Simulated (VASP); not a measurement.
# PdPtAu: single point with PBEsol

PdPtAu:

```
Pd Pt Au
1.0
     2.84952    0.00000    0.00000
    -1.42476    2.46775    0.00000
     0.00000    0.00000    6.98638
Pd Pt Au
1 1 1
Direct
  0.00000 0.00000 0.33796
  0.66667 0.33333 0.65909
  0.33333 0.66667 0.00295
```

```json
{"Program": "VASP 6.6.1", "Task": "single point", "Functional": "PBEsol", "Potentials or basis": "VASP PAW PBE potentials, release 64 (Pd, Pt, Au)", "Cutoff": "500 eV", "k mesh": "9 × 9 × 3", "Occupations": "fermi-dirac, width 0.15 eV", "Spin": "no spin polarisation"}
```

```json
{"Pressure": "-10.6 GPa", "Largest force": "0.088 eV/Å"}
```

Forces in eV/Å, atoms in the order of the input:
```
Pd   0.000  0.000 -0.044
Pt   0.000  0.000  0.088
Au   0.000  0.000 -0.044
```

Stress tensor (GPa, compression positive):
```
-10.94   0.00   0.00
  0.00 -10.94   0.00
  0.00   0.00 -10.05
```

Levels at points of the mesh, in eV from the Fermi level:
```csv
k point,band 13,band 14,band 15,band 16,band 17,band 18,band 19,band 20
"(0.00, 0.00, 0.00)",-1.96,-1.96,-1.15,-1.15,-0.52,-0.52,9.10,10.07
```

Wall time 33 s on 1 thread of Intel Xeon 6975P-C (shared host), peak memory 0.2 GiB.

Caveat: the PAW data sets were made with another functional, which shifts forces and pressure a little; spin-orbit coupling is left out, which moves the levels of the heavy elements.
